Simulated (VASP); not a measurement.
# SnAu (Yuanjiangite) (P6_3/mmc) in VASP: notebook

The runs below take SnAu (Yuanjiangite) through relaxation of cell and atoms, with PBEsol.

Program: VASP 6.6.1. These are calculated values, not measurements. Logs are shortened: lines on timing, memory, paths and dates and some standing lists are left out, and cuts for length are marked.

## Step 1: The structure

The structure is hexagonal, space group P6_3/mmc (No. 194). The conventional cell has a = 4.328 Å, b = 4.328 Å, c = 5.563 Å, α = 90.00°, β = 90.00°, γ = 120.00°. Sn (site symmetry -6m2) has 6 Au at 2.86 Å as nearest neighbours. Around Au (site symmetry -3m) lie 2 Au at 2.78 Å and 6 Sn at 2.86 Å.

## Step 2: Relaxation of cell and atoms, PBEsol

File INCAR:

```
SYSTEM = SnAu
PREC = Accurate ; ENCUT = 600
EDIFF = 1E-7 ; ISMEAR = 1
SIGMA = 0.1 ; LREAL = .False.
LASPH = .True. ; NELM = 80
ALGO = Normal ; ISIF = 3
LWAVE = .False. ; LCHARG = .False.
GGA = PS ; IBRION = 2
NSW = 90 ; EDIFFG = -0.005
KPAR = 4
```

File KPOINTS:

```
regular mesh
0
Gamma
  12 12 7
  0 0 0
```

File POSCAR:

```
SnAu                                    
1.0
    4.3282959393      0.0000000000      0.0000000000
   -2.1641479697      3.7484142385      0.0000000000
   -0.0000000000     -0.0000000000      5.5630062730
  Sn              Au            
     2     2
Direct
     0.3333333332999970    0.6666666667000030    0.2500000000000000
     0.6666666667000030    0.3333333332999970    0.7500000000000000
     1.0000000000000000    0.0000000000000000    0.0000000000000000
     1.0000000000000000    0.0000000000000000    0.5000000000000000
```

Potentials or basis: VASP PAW PBE potentials, release 64 (Sn_d, Au).

Started as:

```console
$ cat potpaw_PBE.64/Sn_d/POTCAR potpaw_PBE.64/Au/POTCAR > POTCAR
$ mpirun -np 4 vasp_std > vasp.out
```

OUTCAR:

```text
SYSTEM = SnAu
   PREC = Accurate
   ENCUT = 600
   EDIFF = 1E-7
   ISMEAR = 1
   LREAL = .False.
   LASPH = .True.
   NELM = 80
   ISIF = 3
   GGA = PS
   IBRION = 2
   NSW = 90
   EDIFFG = -0.005

 ion  position               nearest neighbor table
   1  0.333  0.667  0.250-   3 2.86   4 2.86   3 2.86   4 2.86   3 2.86   4 2.86   2 3.74   2 3.74
                             2 3.74   2 3.74   2 3.74   2 3.74
   2  0.667  0.333  0.750-   3 2.86   4 2.86   3 2.86   4 2.86   3 2.86   4 2.86   1 3.74   1 3.74
                             1 3.74   1 3.74   1 3.74   1 3.74
   3  0.000  0.000  0.000-   4 2.78   4 2.78   1 2.86   2 2.86   1 2.86   2 2.86   2 2.86   1 2.86

   4  0.000  0.000  0.500-   3 2.78   3 2.78   1 2.86   2 2.86   1 2.86   2 2.86   2 2.86   1 2.86

  LATTYP: Found a hexagonal cell.
 ALAT       =     4.3282959393
 C/A-ratio  =     1.2852647672

  Lattice vectors:

 A1 = (   4.3282959393,   0.0000000000,   0.0000000000)
 A2 = (  -2.1641479697,   3.7484142385,   0.0000000000)
 A3 = (   0.0000000000,   0.0000000000,   5.5630062730)

Analysis of symmetry for initial positions (statically):
=====================================================================
 Subroutine PRICEL returns:
 Original cell was already a primitive cell.

 Routine SETGRP: Setting up the symmetry group for a
 hexagonal supercell.

 Subroutine GETGRP returns: Found 24 space group operations
 (whereof 12 operations were pure point group operations)
 out of a pool of 24 trial point group operations.

The static configuration has the point symmetry D_3d.
 The point group associated with its full space group is D_6h.

Analysis of symmetry for dynamics (positions and initial velocities):
=====================================================================
 Subroutine PRICEL returns:
 Original cell was already a primitive cell.

 Routine SETGRP: Setting up the symmetry group for a
 hexagonal supercell.

 Subroutine GETGRP returns: Found 24 space group operations
 (whereof 12 operations were pure point group operations)
 out of a pool of 24 trial point group operations.

The dynamic configuration has the point symmetry D_3d.
 The point group associated with its full space group is D_6h.

 Subroutine INISYM returns: Found 24 space group operations
 (whereof 12 operations are pure point group operations),
 and found     1 'primitive' translations

----------------------------------------------------------------------------------------

                                     Primitive cell

  volume of cell :      90.2556

  direct lattice vectors                    reciprocal lattice vectors
     4.328295939  0.000000000  0.000000000     0.231037807  0.133389740  0.000000000
    -2.164147970  3.748414239  0.000000000     0.000000000  0.266779480  0.000000000
     0.000000000  0.000000000  5.563006273     0.000000000  0.000000000  0.179758920

  length of vectors
     4.328295939  4.328295939  5.563006273     0.266779480  0.266779480  0.179758920

  position of ions in fractional coordinates (direct lattice)
     0.333333333  0.666666667  0.250000000
     0.666666667  0.333333333  0.750000000
     0.000000000  0.000000000  0.000000000
     0.000000000  0.000000000  0.500000000

  ion indices of the primitive-cell ions
   primitive index   ion index
                 1           1
                 2           2
                 3           3
                 4           4

----------------------------------------------------------------------------------------

 KPOINTS: regular mesh

Automatic generation of k-mesh.
 Grid dimensions read from file:
 generate k-points for:   12   12    7

 Generating k-lattice:

  Cartesian coordinates                     Fractional coordinates (reciprocal lattice)
     0.019253151  0.011115812  0.000000000     0.083333333 -0.000000000  0.000000000
     0.000000000  0.022231623  0.000000000     0.000000000  0.083333333  0.000000000
     0.000000000  0.000000000  0.025679846     0.000000000  0.000000000  0.142857143

  Length of vectors
     0.022231623  0.022231623  0.025679846

  Shift w.r.t. Gamma in fractional coordinates (k-lattice)
     0.000000000  0.000000000  0.000000000

 Subroutine IBZKPT returns following result:
 ===========================================

 Found     76 irreducible k-points:

 Following reciprocal coordinates:
            Coordinates               Weight
  0.000000  0.000000  0.000000      1.000000
  0.083333 -0.000000  0.000000      6.000000
  0.166667  0.000000  0.000000      6.000000
  0.250000  0.000000  0.000000      6.000000
  0.333333  0.000000  0.000000      6.000000
  0.416667  0.000000  0.000000      6.000000
[... 16 lines left out ...]
  0.250000  0.000000  0.142857     12.000000
  0.333333  0.000000  0.142857     12.000000
 [... further k-points ...]
   k-points           NKPTS =     76   k-points in BZ     NKDIM =     76   number of bands    NBANDS=     30
   number of dos      NEDOS =    301   number of ions     NIONS =      4
   total plane-waves  NPLWV =  62208
   dimension x,y,z NGX =    36 NGY =   36 NGZ =   48
   dimension x,y,z NGXF=    72 NGYF=   72 NGZF=   96
   ions per type =               2   2
   NGX,Y,Z   is equivalent  to a cutoff of  13.83, 13.83, 14.34 a.u.
   NGXF,Y,Z  is equivalent  to a cutoff of  27.65, 27.65, 28.69 a.u.
 SYSTEM =  SnAu
   PREC   = accura    normal or accurate (medium, high low for compatibility)
   ISTART =      0    job   : 0-new  1-cont  2-samecut
   ICHARG =      2    charge: 1-file 2-atom 10-const
   ISPIN  =      1    spin polarized calculation?
   LNONCOLLINEAR =      F non collinear calculations
   LSORBIT =      F    spin-orbit coupling
   LASPH  =      T    aspherical Exc in radial PAW
   ENCUT  =  600.0 eV  44.10 Ry    6.64 a.u.   8.64  8.64 11.11*2*pi/ulx,y,z
   NELM   =     80;   NELMIN=  2; NELMDL= -5     # of ELM steps
   EDIFF  = 0.1E-06   stopping-criterion for ELM
   LREAL  =      F    real-space projection
   EDIFFG = -.5E-02   stopping-criterion for IOM
   NSW    =     90    number of steps for IOM
   IBRION =      2    ionic relax: 0-MD 1-quasi-New 2-CG
   NFREE  =      1    steps in history (QN), initial steepest desc. (CG)
   ISIF   =      3    stress and relaxation
   ISYM   =      2    0-nonsym 1-usesym 2-fastsym
   POTIM  = 0.5000    time-step for ionic-motion
   TEBEG  =    0.0;   TEEND  =   0.0 temperature during run
   PSTRESS=    0.0 pullay stress
   NELECT =      50.0000    total number of electrons
   NUPDOWN=      -1.0000    fix difference up-down
   EMIN   =  10.00;   EMAX   =-10.00  energy-range for DOS
   EFERMI =   0.00;   METHOD = LEGACY
   ISMEAR =     1;   SIGMA  =   0.10  broadening in eV -4-tet -1-fermi 0-gaus
   EFERMI_NEDOS =   21; number of points for ismear=-14 and -15
   IALGO  =     38    algorithm
   IMIX   =      4    mixing-type and parameters
     AMIX     =   0.40;   BMIX     =  1.00
     AMIX_MAG =   1.60;   BMIX_MAG =  1.00
  volume/ion in A,a.u.               =      22.56       152.27
  Fermi-wavevector in a.u.,A,eV,Ry     =   1.344539  2.540811 24.596418  1.807786
  Thomas-Fermi vector in A             =   2.472525
   LORBIT       =      0    0 simple, 1 ext, 2 COOP (PROOUT), +10 PAW based schemes
   GGA     = PS    functional components
   LHFCALC =     F    Hartree Fock is set to
   AEXX    =    0.0000 exact exchange contribution
   IVDW    =     0    specifies the selected vdW correction
   LEPSILON=     F    determine dielectric tensor
   LRPA    =     F    only Hartree local field effects (RPA)
 conjugate gradient relaxation of ions
 non-spin polarized calculation
 Methfessel and Paxton  Order N= 1 SIGMA  =   0.10
  energy-cutoff  :      600.00
  volume of cell :       90.26
 maximum number of plane-waves:      3031
 NGX is ok and might be reduce to    36
   NGX = 17   NGY = 17   NGZ = 23

 number of electron      49.9999998 magnetization

 Free energy of the ion-electron system (eV)
  ---------------------------------------------------
  ext. energy  EPLUGINS =         0.00000000
  ---------------------------------------------------
  free energy    TOTEN  =       -17.15248197 eV

  energy without entropy =      -17.15097797  energy(sigma->0) =      -17.15198064

 E-fermi :   8.3859     XC(G=0): -11.2060

 val. band max:        8.3792361898   @ k =   0.1667   0.1667   0.4286
 cond. band min:       8.3985471969   @ k =   0.4167   0.1667   0.2857
 fundamental gap:      0.0193110071
 Fermi energy:         8.3859464091

 k-point     1 :       0.0000    0.0000    0.0000
  band No.  band energies     occupation
      1     -13.1556      2.00000
      2     -13.1556      2.00000
      3     -13.1371      2.00000
      4     -13.1371      2.00000
      5     -13.1305      2.00000
      6     -13.1305      2.00000
[... 22 lines left out ...]
     29      11.6960      0.00000
     30      12.4774      0.00000

 k-point     2 :       0.0833   -0.0000    0.0000
  band No.  band energies     occupation
      1     -13.1555      2.00000
      2     -13.1541      2.00000
      3     -13.1374      2.00000
      4     -13.1360      2.00000
      5     -13.1320      2.00000
      6     -13.1297      2.00000
[... 22 lines left out ...]
     29      12.4323      0.00000
     30      12.5971      0.00000

 k-point     3 :       0.1667    0.0000    0.0000
  band No.  band energies     occupation
      1     -13.1552      2.00000
      2     -13.1507      2.00000
      3     -13.1392      2.00000
      4     -13.1341      2.00000
      5     -13.1330      2.00000
      6     -13.1275      2.00000
[... 22 lines left out ...]
     29      12.8548      0.00000
     30      12.9688      0.00000

 k-point     4 :       0.2500    0.0000    0.0000
  band No.  band energies     occupation
      1     -13.1547      2.00000
      2     -13.1478      2.00000
      3     -13.1444      2.00000
      4     -13.1326      2.00000
      5     -13.1290      2.00000
      6     -13.1245      2.00000
[... 616 lines left out ...]
     29      12.4823      0.00000
     30      13.1664      0.00000

 k-point    23 :       0.2500    0.0000    0.1429
  band No.  band energies     occupation
      1     -13.1533      2.00000
      2     -13.1505      2.00000
      3     -13.1402      2.00000
      4     -13.1337      2.00000
      5     -13.1301      2.00000
      6     -13.1231      2.00000
[... 22 lines left out ...]
     29      12.2555      0.00000
     30      12.8883      0.00000

 k-point    24 :       0.3333    0.0000    0.1429
  band No.  band energies     occupation
      1     -13.1527      2.00000
      2     -13.1523      2.00000
      3     -13.1434      2.00000
      4     -13.1313      2.00000
      5     -13.1261      2.00000
      6     -13.1203      2.00000
[... 22 lines left out ...]
     29      12.0772      0.00000
     30      12.5854      0.00000

 [... further k-points ...]
[... 5 lines left out ...]
  --------------------------------------------------------------------------------------
  -------------------------------------------------------------------------------------
  Total       -0.0185208     -0.0185208     -0.0184793      0.0000000      0.0000000      0.0000000
  in kB       -0.3287729     -0.3287729     -0.3280372      0.0000000      0.0000000      0.0000000
  external PRESSURE =      -0.3285277 kB  Pullay stress =       0.0000000 kB

 VOLUME and BASIS-vectors are now :
 -----------------------------------------------------------------------------
  energy-cutoff  :      600.00
  volume of cell :       90.26
      direct lattice vectors                 reciprocal lattice vectors
     4.328295939  0.000000000  0.000000000     0.231037807  0.133389740  0.000000000
    -2.164147970  3.748414239  0.000000000     0.000000000  0.266779480  0.000000000
     0.000000000  0.000000000  5.563006273     0.000000000  0.000000000  0.179758920

 POSITION                                       TOTAL-FORCE (eV/Angst)
 -----------------------------------------------------------------------------------
     -0.00000      2.49894      1.39075         0.000000     -0.000000      0.000000
      2.16415      1.24947      4.17225        -0.000000      0.000000      0.000000
      0.00000      0.00000      0.00000         0.000000      0.000000      0.000000
      0.00000      0.00000      2.78150         0.000000      0.000000      0.000000
 -----------------------------------------------------------------------------------
    total drift:                                0.000000     -0.000000      0.000000

  FREE ENERGIE OF THE ION-ELECTRON SYSTEM (eV)
  ---------------------------------------------------
  free  energy   TOTEN  =       -17.1524819730 eV

  energy  without entropy=      -17.1509779711  energy(sigma->0) =      -17.15198064

 reached required accuracy - stopping structural energy minimisation
```

Wall time 31 s (4 MPI ranks of Intel Xeon Platinum 8559C (Emerald Rapids), shared host); peak memory 0.37 GiB.

Results:

```
Free energy             : -17.1525 eV
Pressure after relaxing : 0.0 GPa
Band gap on the k mesh  : none (metal or under the smearing width)
```

Final structure:
```
Sn Au
1.0
     4.32830    0.00000    0.00000
    -2.16415    3.74841    0.00000
     0.00000    0.00000    5.56301
Sn Au
2 2
Direct
  0.33333 0.66667 0.25000
  0.66667 0.33333 0.75000
  0.00000 0.00000 0.00000
  0.00000 0.00000 0.50000
```

Levels at points of the mesh, in eV from the Fermi level:
```tsv
k point	band 23	band 24	band 25	band 26	band 27	band 28
(0.00, 0.00, 0.00)	-0.97	0.87	0.87	2.86	2.96	3.31
(0.50, 0.00, 0.00)	-2.19	-1.89	-1.87	-1.18	0.68	3.61
```

Caveat: the relaxation stopped at its first step, so nothing moved; the PAW data sets were made with another functional, which shifts forces and pressure a little. Spin-orbit coupling is left out, which matters for the levels of Au.

[end of part 1 of 2]
